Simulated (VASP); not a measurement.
# MoS₂: convergence, layer in an electric field

MoS₂, sheet, 6 atoms in the cell. PBEsol; PAW potentials S, Mo_sv (PBE set). VASP 6.6.1.

Wanted: polarisability along the normal within 2 %.

In-plane mesh in multiples of three: yes; Starting cell: layer relaxed first with the same functional; Layers: 2.

POSCAR of the starting run:
```
MoS2
1.0
    3.1417598946      0.0000000000      0.0000000000
    1.5708799474      2.7208438814      0.0000000000
    0.0000000000      0.0000000000     23.1975706530
S Mo
4 2
Direct
    0.0000000000      0.0000000000      0.3017557357
    0.0000000000      0.0000000000      0.4360982797
    0.3333333333      0.6666666667      0.5639017203
    0.3333333333      0.6666666667      0.6982442643
    0.6666666667      0.6666666667      0.3689248270
    1.0000000000      1.3333333334      0.6310708116
```

The series start from field step (eV/A): 0.05; vacuum (Å): 14; Cutoff ENCUT (eV): 340; k spacing (1/Å): 0.25; PREC: Accurate; ALGO: Normal. Each series keeps the choices made before it, and each single choice may use up half of a tolerance. Times cover all steps of a run.

## Field step (eV/A)

| Field step (eV/A) | Polarisability along the normal (Å³ per cell) | Time (s) |
|---|---|---|
| 0.3 | 7.042 | 316 |
| 0.1 | 7.039 | 337 |
| 0.05 | 7.04 | 354 |
| 0.02 (reference) | 6.992 | 313 |

Chosen: 0.3, the loosest value from which every tighter one stays within half of the tolerance.

## Vacuum (Å)

| Vacuum (Å) | Polarisability along the normal (Å³ per cell) | Time (s) |
|---|---|---|
| 8 | 7.023 | 192 |
| 11 | 7.041 | 261 |
| 14 | 7.042 | 316 |
| 24 (reference) | 7.042 | 643 |

Chosen: 8.

## Cutoff ENCUT (eV)

| Cutoff ENCUT (eV) | Polarisability along the normal (Å³ per cell) | Time (s) |
|---|---|---|
| 260 | 7.023 | 102 |
| 300 | 7.022 | 129 |
| 340 | 7.023 | 192 |
| 470 (reference) | 7.024 | 245 |

Chosen: 260.

## k spacing (1/Å)

| k spacing (1/Å) | Polarisability along the normal (Å³ per cell) | Time (s) |
|---|---|---|
| 0.7 | 7.03 | 44 |
| 0.45 | 7.03 | 44 |
| 0.25 | 7.023 | 102 |
| 0.16 (reference) | 7.022 | 144 |

Chosen: 0.7.

## PREC

| PREC | Polarisability along the normal (Å³ per cell) | Time (s) |
|---|---|---|
| Accurate | 7.03 | 44 |
| Normal | 7.029 | 24 |

Chosen: Normal, the fastest of those that stay within half of the tolerance.

## ALGO

| ALGO | Polarisability along the normal (Å³ per cell) | Time (s) |
|---|---|---|
| Normal | 7.029 | 24 |
| Fast | 7.029 | 23 |
| All | 7.029 | 35 |

Chosen: Normal; no other choice that stays within half of the tolerance saves 30 % of the time.

## All choices together

| Input | Polarisability along the normal (Å³ per cell) | Time (s) |
|---|---|---|
| no dipole correction of the potential, program defaults (naive) | 0 | 29 |
| chosen settings | 7.029 | 24 |
| reference settings throughout | 7.049 | 1269 |

The tolerance is met.

## The input

INCAR.step1:
```
ALGO = Normal ; AMIN = 0.01
DIPOL = 0.5 0.5 0.5 ; EDIFF = 1E-7
EFIELD = -0.3 ; ENCUT = 260
GGA = PS ; IDIPOL = 3
ISMEAR = 0 ; KPAR = 4
LASPH = True ; LCHARG = False
LDIPOL = True ; LREAL = False
LWAVE = False ; NELM = 150
PREC = Normal ; SIGMA = 0.02
```

INCAR.step2, as INCAR.step1 but for:
```
- EFIELD = -0.3
```

INCAR.step3 changes the same tag again: EFIELD = 0.3.

KPOINTS:
```
Automatic mesh
0
Gamma
  6 6 1
  0 0 0
```

POSCAR:
```
MoS2
1.0
    3.1417598946      0.0000000000      0.0000000000
    1.5708799474      2.7208438814      0.0000000000
    0.0000000000      0.0000000000     17.1975706530
S Mo
4 2
Direct
    0.0000000000      0.0000000000      0.2325909909
    0.0000000000      0.0000000000      0.4138038330
    0.3333333333      0.6666666667      0.5861961670
    0.3333333333      0.6666666667      0.7674090091
    0.6666666667      0.6666666667      0.3231944705
    1.0000000000      1.3333333334      0.6767996465
```

Commands (each step's output is kept before the next begins):
```
cat potpaw_PBE.64/S/POTCAR potpaw_PBE.64/Mo_sv/POTCAR > POTCAR
cp INCAR.step1 INCAR
mpirun -np 4 vasp_std > vasp.out
rm WAVECAR CHG
cp INCAR.step2 INCAR
mpirun -np 4 vasp_std > vasp.out
rm WAVECAR CHG
cp INCAR.step3 INCAR
mpirun -np 4 vasp_std > vasp.out
```

Limits: The two layers are stacked at a typed spacing and shift, and only the single layer was relaxed.

The chosen input took VASP 6.6.1 24 s on 4 cores (Intel Xeon Platinum 8559C (Emerald Rapids)), a shared host.
